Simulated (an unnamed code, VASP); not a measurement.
# Cross-check of MgCr2O4 between VASP and the unnamed code, part 2 of 2

One calculation is typed for both programs; each brings its own data sets and cutoff. How far apart do they land? The cell is taken from a series of VASP runs on this material, whose earlier steps may have relaxed, scaled or displaced it; both programs get it as it stands.

VASP 6.6.1 and the unnamed code.

So far. Step 2 (unnamed code: single point, PBE, DFT+U): The run ends at a pressure of 6.67 GPa, with forces up to 0.72 eV/Å.

In doubt: warnings of the run leave room for a lower electronic state, so energies may not be the lowest and differences between runs may mislead.

## (3) VASP: single point, PBE, DFT+U

Level of this step: PBE, DFT+U (Cr d 3.5 eV), spin-polarised from a ferrimagnetic start; plane waves and PAW (Mg, Cr_pv, O) (VASP).

The same cell, functional, mesh and smearing now go to VASP, with its own data sets and cutoff.

Lines of VASP's logs that name or quote its potential files are left out.

The input, INCAR:

```
SYSTEM = MgCr2O4
PREC = Normal
ENCUT = 480
EDIFF = 1E-06
NELM = 150
ISMEAR = -1
SIGMA = 0.1
LREAL = .FALSE.
ALGO = Normal
GGA = PE
NBANDS = 67
ISPIN = 2
MAGMOM = 0 0 3 3 3 -3 0 0 0 0 0 0 0 0
LDAU = .TRUE.
LDAUTYPE = 2
LDAUL = -1 2 -1
LDAUU = 0 3.5 0
LDAUJ = 0 0 0
LDAUPRINT = 1
LASPH = .TRUE.
LMAXMIX = 4
LORBIT = 11
LWAVE = .FALSE.
LCHARG = .FALSE.
KPAR = 4
AMIX = 0.2
BMIX = 1E-04
AMIX_MAG = 0.8
BMIX_MAG = 1E-04
```

The input, POSCAR:

```
MgCr2O4
1.0
   -2.9459950000      2.9459950000      4.1583850000
    2.9459950000     -2.9459950000      4.1583850000
    2.9459950000      2.9459950000     -4.1583850000
Mg Cr O
2 4 8
Direct
    0.7500000000      0.2500000000      0.5000000000
    0.0000000000      0.0000000000      0.0000000000
    0.3750000000      0.6250000000      0.7500000000
    0.3750000000      0.1250000000      0.7500000000
    0.8750000000      0.6250000000      0.2500000000
    0.3750000000      0.6250000000      0.2500000000
    0.1348000000      0.8665000000      0.2683000000
    0.6165000000      0.8482000000      0.2317000000
    0.5982000000      0.8665000000      0.7317000000
    0.6165000000      0.3848000000      0.7683000000
    0.6152000000      0.3835000000      0.2317000000
    0.1335000000      0.8652000000      0.7317000000
    0.1518000000      0.3835000000      0.7683000000
    0.1335000000      0.4018000000      0.2683000000
```

The input, KPOINTS:

```
Automatic mesh
0
Gamma
8 8 8
0 0 0
```

Potentials, in the order of the species: Mg, Cr_pv and O (PBE family, release 64).

On the command line:

```
$ mpirun -np 4 vasp_std
```

Numbers of over 12 decimals in the logs are rounded to 6 here.

The program printed:

```text
[banner, memory and clock lines left out]
running    4 mpi-ranks, on    1 nodes
 distrk:  each k-point on    1 cores,    4 groups
 distr:  one band on    1 cores,    1 groups

 POSCAR found type information on POSCAR MgCrO
 POSCAR found :  3 types and      14 ions
 LDA part: xc-table for (Slater+PW92), standard interpolation
 POSCAR, INCAR and KPOINTS ok, starting setup
 FFT: planning ... GRIDC
 FFT: planning ... GRID_SOFT
 FFT: planning ... GRID
 WAVECAR not read
 entering main loop
       N       E                     dE             d eps       ncg     rms          rms(c)
DAV:   1     0.128091374748E+04    0.12809E+04   -0.51165E+04 42280   0.153E+03
DAV:   2     0.295862846987E+02   -0.12513E+04   -0.11602E+04 42599   0.472E+02
DAV:   3    -0.116088339972E+03   -0.14567E+03   -0.14249E+03 43954   0.170E+02
DAV:   4    -0.120516893336E+03   -0.44286E+01   -0.43846E+01 48636   0.299E+01
DAV:   5    -0.120614763361E+03   -0.97870E-01   -0.97701E-01 52407   0.435E+00    0.441E+01
DAV:   6    -0.104272938074E+03    0.16342E+02   -0.52607E+01 53532   0.411E+01    0.246E+01
DAV:   7    -0.104050208581E+03    0.22273E+00   -0.15265E+01 49758   0.191E+01    0.191E+01
DAV:   8    -0.104122248652E+03   -0.72040E-01   -0.20819E+00 43793   0.127E+01    0.146E+01
DAV:   9    -0.104232536635E+03   -0.11029E+00   -0.91859E-01 51430   0.989E+00    0.788E+00
DAV:  10    -0.104221951118E+03    0.10586E-01   -0.32247E-01 46322   0.468E+00    0.157E+00
DAV:  11    -0.104207828555E+03    0.14123E-01   -0.10623E-01 47850   0.178E+00    0.525E-01
DAV:  12    -0.104207516815E+03    0.31174E-03   -0.17070E-02 46592   0.731E-01    0.320E-01
DAV:  13    -0.104207349339E+03    0.16748E-03   -0.15386E-03 46536   0.276E-01    0.186E-01
DAV:  14    -0.104207470106E+03   -0.12077E-03   -0.59312E-04 48245   0.104E-01    0.801E-02
DAV:  15    -0.104207537897E+03   -0.67792E-04   -0.11268E-04 46665   0.481E-02    0.367E-02
DAV:  16    -0.104207545227E+03   -0.73297E-05   -0.19048E-05 49718   0.281E-02    0.246E-02
DAV:  17    -0.104207545255E+03   -0.27489E-07   -0.16570E-05 49393   0.225E-02    0.736E-03
DAV:  18    -0.104207545504E+03   -0.24969E-06   -0.44815E-06 38901   0.116E-02
   1 F= -.10420755E+03 E0= -.10420755E+03  d E =-.149209E-06  mag=     6.0000
```

OUTCAR, selected parts (step 3):

```text
ion  position               nearest neighbor table
   1  0.750  0.250  0.500-  10 1.93  11 1.93   8 1.93  13 1.93   2 3.61   2 3.61   2 3.61   2 3.61

  LATTYP: Found a body centered tetragonal cell.
 ALAT       =     5.8919900000
 C/A-ratio  =     1.4115383767

 Subroutine GETGRP returns: Found 16 space group operations
 (whereof  8 operations were pure point group operations)

The static configuration has the point symmetry D_2d.
 The point group associated with its full space group is D_4h.

 Found    150 irreducible k-points:

   k-points           NKPTS =    150   k-points in BZ     NKDIM =    150   number of bands    NBANDS=     67

   dimension x,y,z NGX =    32 NGY =   32 NGZ =   32
   dimension x,y,z NGXF=    64 NGYF=   64 NGZF=   64

   ENCUT  =  480.0 eV  35.28 Ry    5.94 a.u.  10.52 10.52 10.52*2*pi/ulx,y,z

   NELECT =     100.0000    total number of electrons

 k-points in reciprocal lattice and weights: Automatic mesh
   0.00000000  0.00000000  0.00000000       0.002
   0.12500000 -0.00000000  0.00000000       0.008
  -0.00000000  0.12500000  0.00000000       0.004
   0.12500000 -0.00000000 -0.12500000       0.004
   0.25000000 -0.00000000  0.00000000       0.008
  -0.00000000  0.25000000  0.00000000       0.004
   0.25000000 -0.00000000 -0.25000000       0.004
   0.37500000 -0.00000000  0.00000000       0.008
  -0.00000000  0.37500000  0.00000000       0.004
[...]
o =  0.9517  v =  0.0000  0.0000  0.0000  0.0000  0.0000  0.0000  0.0000 -0.0017 -0.8128  0.5826      0.0000  0.0000  0.0000  0.0000  0.0000  0.0000  0.0000  0.0000  0.0000  0.0000

 average (electrostatic) potential at core
       1 -34.1170       2 -34.1170       3 -70.9732       4 -70.9727       5 -70.9732
       6 -71.0445       7 -69.4700       8 -69.4699       9 -69.4700      10 -69.4796
      11 -69.4700      12 -69.4796      13 -69.4700      14 -69.4699

 E-fermi :   6.2536

 spin component 1
 k-point     1 :       0.0000    0.0000    0.0000
  band No.  band energies     occupation
    ...
     49       3.6418      1.00000
     50       3.8023      1.00000
     51       4.0370      1.00000
     52       4.0451      1.00000
     53       4.0898      1.00000
     54       8.6571      0.00000
     55       8.6629      0.00000
     56       8.6740      0.00000
     57       8.8083      0.00000
     58       8.8110      0.00000
    ...

 k-point     2 :       0.1250   -0.0000    0.0000
  band No.  band energies     occupation
    ...
     49       3.7732      1.00000
     50       3.8486      1.00000
     51       4.0588      1.00000
     52       4.0819      1.00000
     53       4.1251      1.00000
     54       8.5996      0.00000
     55       8.6348      0.00000
     56       8.6426      0.00000
     57       8.7697      0.00000
     58       8.7818      0.00000
    ...

 k-point     3 :      -0.0000    0.1250    0.0000
  band No.  band energies     occupation
    ...
     49       3.7772      1.00000
     50       3.8468      1.00000
     51       4.0537      1.00000
     52       4.0872      1.00000
     53       4.1254      1.00000
     54       8.5953      0.00000
     55       8.6330      0.00000
     56       8.6492      0.00000
     57       8.7723      0.00000
     58       8.7798      0.00000
    ...

 k-point     4 :       0.1250   -0.0000   -0.1250
  band No.  band energies     occupation
    ...
     49       3.7479      1.00000
     50       3.8011      1.00000
     51       4.0511      1.00000
     52       4.0595      1.00000
     53       4.1853      1.00000
     54       8.6400      0.00000
     55       8.6707      0.00000
     56       8.6812      0.00000
     57       8.7553      0.00000
     58       8.7583      0.00000
    ...

 k-point     5 :       0.2500   -0.0000    0.0000
  band No.  band energies     occupation
    ...
     49       3.9239      1.00000
     50       3.9389      1.00000
     51       4.1192      1.00000
     52       4.1532      1.00000
     53       4.1874      1.00000
     54       8.4542      0.00000
     55       8.5701      0.00000
     56       8.5739      0.00000
     57       8.6692      0.00000
     58       8.7129      0.00000
    ...

 k-point     6 :      -0.0000    0.2500    0.0000
  band No.  band energies     occupation
    ...
     49       3.9178      1.00000
     50       3.9434      1.00000
     51       4.1153      1.00000
     52       4.1578      1.00000
     53       4.1886      1.00000
     54       8.4512      0.00000
     55       8.5706      0.00000
     56       8.5773      0.00000
     57       8.6730      0.00000
     58       8.7111      0.00000
    ...

  Total        6.9170030      8.2105720      7.3852269      0.0000000      0.0000000      0.9246295
  in kB       76.7679328     91.1245293     81.9644876      0.0000000      0.0000000     10.2619438
  external PRESSURE =      83.2856499 kB  Pullay stress =       0.0000000 kB

  energy-cutoff  :      480.00
  volume of cell :      144.36
      direct lattice vectors                 reciprocal lattice vectors
    -2.945995000  2.945995000  4.158385000     0.000000000  0.169721945  0.120238987
     2.945995000 -2.945995000  4.158385000     0.169721945  0.000000000  0.120238987
     2.945995000  2.945995000 -4.158385000     0.169721945  0.169721945  0.000000000

 POSITION                                       TOTAL-FORCE (eV/Angst)
 -----------------------------------------------------------------------------------
      0.00000      2.94599      2.07919        -0.012480      0.000000      0.008764
      0.00000      0.00000      0.00000         0.012480      0.000000     -0.008764
      2.94599      1.47300      1.03960        -0.000000      0.000000      0.000000
      1.47300      2.94599     -1.03960        -0.000000      0.000000      0.000000
      0.00000      1.47300      5.19798        -0.000000      0.000000      0.000000
      1.47300      0.00000      3.11879        -0.000000      0.000000      0.000000
      2.94599     -1.36517      3.04810         0.033796      0.270519     -0.241359
      1.36517     -0.00000      5.12729        -0.303185      0.000000     -0.193602
      2.94600      1.36517      3.04810         0.033796     -0.270519     -0.241359
      1.58082      2.94599      0.96890         0.397560      0.000000     -0.308158
     -0.00000      1.36517      3.18948        -0.033796     -0.270519      0.241359
      4.31117      0.00000      1.11029        -0.397560      0.000000      0.308158
      2.94599      1.58082     -0.96890        -0.033796      0.270519      0.241359
      1.58082     -0.00000      1.11029         0.303185      0.000000      0.193602
 -----------------------------------------------------------------------------------
    total drift:                                0.000000      0.000000     -0.000000

  FREE ENERGIE OF THE ION-ELECTRON SYSTEM (eV)
  ---------------------------------------------------
  free  energy   TOTEN  =      -104.2075455043 eV

  energy  without entropy=     -104.2075453551  energy(sigma->0) =     -104.20754543

 total charge
# of ion       s       p       d       tot
------------------------------------------
    1        0.168   0.197   0.086   0.451
    2        0.168   0.197   0.086   0.451
    3        0.301   6.350   4.006  10.656
    4        0.301   6.350   4.006  10.656
    5        0.301   6.350   4.006  10.656
    6        0.302   6.351   4.001  10.654
    7        1.558   3.537   0.000   5.095
    8        1.558   3.537   0.000   5.095
    9        1.558   3.537   0.000   5.095
   10        1.558   3.537   0.000   5.095
   11        1.558   3.537   0.000   5.095
   12        1.558   3.537   0.000   5.095
   13        1.558   3.537   0.000   5.095
   14        1.558   3.537   0.000   5.095
--------------------------------------------------
tot         14.003  54.093  16.191  84.287

 magnetization (x)
# of ion       s       p       d       tot
------------------------------------------
    1        0.002   0.002   0.001   0.005
    2        0.002   0.002   0.001   0.005
    3        0.024   0.028   2.875   2.927
    4        0.024   0.028   2.875   2.926
    5        0.024   0.028   2.875   2.927
    6       -0.016  -0.027  -2.838  -2.881
    7       -0.001  -0.007   0.000  -0.008
    8       -0.001  -0.007   0.000  -0.007
    9       -0.001  -0.007   0.000  -0.008
   10       -0.002  -0.016   0.000  -0.018
   11       -0.001  -0.007   0.000  -0.008
   12       -0.002  -0.016   0.000  -0.018
   13       -0.001  -0.007   0.000  -0.008
   14       -0.001  -0.007   0.000  -0.007
--------------------------------------------------
tot          0.051  -0.012   5.787   5.826

[... 6 further parts left out ...]
```

The run ends at a pressure of 8.33 GPa, with forces up to 0.50 eV/Å.

## (4) Comparison

Known differences besides the potentials themselves: U acts on the PAW sphere in VASP and on atomic orbitals in the unnamed code, so only states and trends compare; the data sets hold 124 valence electrons in the unnamed code (default PAW (the set named soft_2) files) and 100 in VASP; the cutoff is 420 eV in the unnamed code and 480 eV in VASP (PREC = Normal); site moments are counted in spheres of each program's own size. Total energies have different zeros and are not compared.

Compared:

```tsv
quantity	unnamed code	VASP	difference
pressure (GPa)	6.67	8.33	-1.66
pressure without the unnamed code's Pulay correction (GPa)	5.95	8.33	-2.38
gap on the k mesh (eV)	2.878	2.994	-0.116
total moment (μB)	6.00	6.00	0.00
moment on Cr3 (μB)	2.48	2.93	-0.44
moment on Cr5 (μB)	2.48	2.93	-0.44
moment on Cr4 (μB)	2.48	2.93	-0.44
moment on Cr6 (μB)	-2.45	-2.88	+0.43
```

Forces on 7 of the 14 atoms, those with the largest forces and the largest differences (eV/Å; atoms numbered as in POSCAR):

```tsv
atom	unnamed code x, y, z	VASP x, y, z
O7	0.034, 0.439, -0.360	0.034, 0.271, -0.241
O8	-0.472, 0.000, -0.312	-0.303, 0.000, -0.194
O9	0.034, -0.439, -0.360	0.034, -0.271, -0.241
O10	0.579, 0.000, -0.435	0.398, 0.000, -0.308
O11	-0.034, -0.439, 0.360	-0.034, -0.271, 0.241
O12	-0.579, 0.000, 0.435	-0.398, 0.000, 0.308
O13	-0.034, 0.439, 0.360	-0.034, 0.271, 0.241
```

The forces differ by 92 meV/Å r.m.s., which is 52.2 % of the r.m.s. force of 0.18 eV/Å (both taken over all components). A gap on the mesh is an upper bound, since the band edges may lie between its points. The unnamed code's pressure holds a Pulay correction of 0.72 GPa; VASP's holds none.

## (5) Summary of results

```
r.m.s. force difference (single point, PBE, DFT+U)         : 92 meV/Å
difference in pressure (single point, PBE, DFT+U)          : -1.7 GPa
difference in gap on the k mesh (single point, PBE, DFT+U) : -0.12 eV
```

What this shows: The r.m.s. force difference is 92 meV/Å (single point, PBE, DFT+U). How closely two codes agree says nothing of how well the functional describes the real material.

[Lines on the potential files, build, host, timing and source positions are cut from VASP's logs without a mark.]

[Logs are printed without paths, hosts, clocks, repeated set-up lines and the standing remarks that a program may print on its own settings, such as how far it seeks lower states.]

[Hosts, paths, dates, database ids (printed as entryN), source tags and the programs' standing remarks are cut or masked in the printed files.]
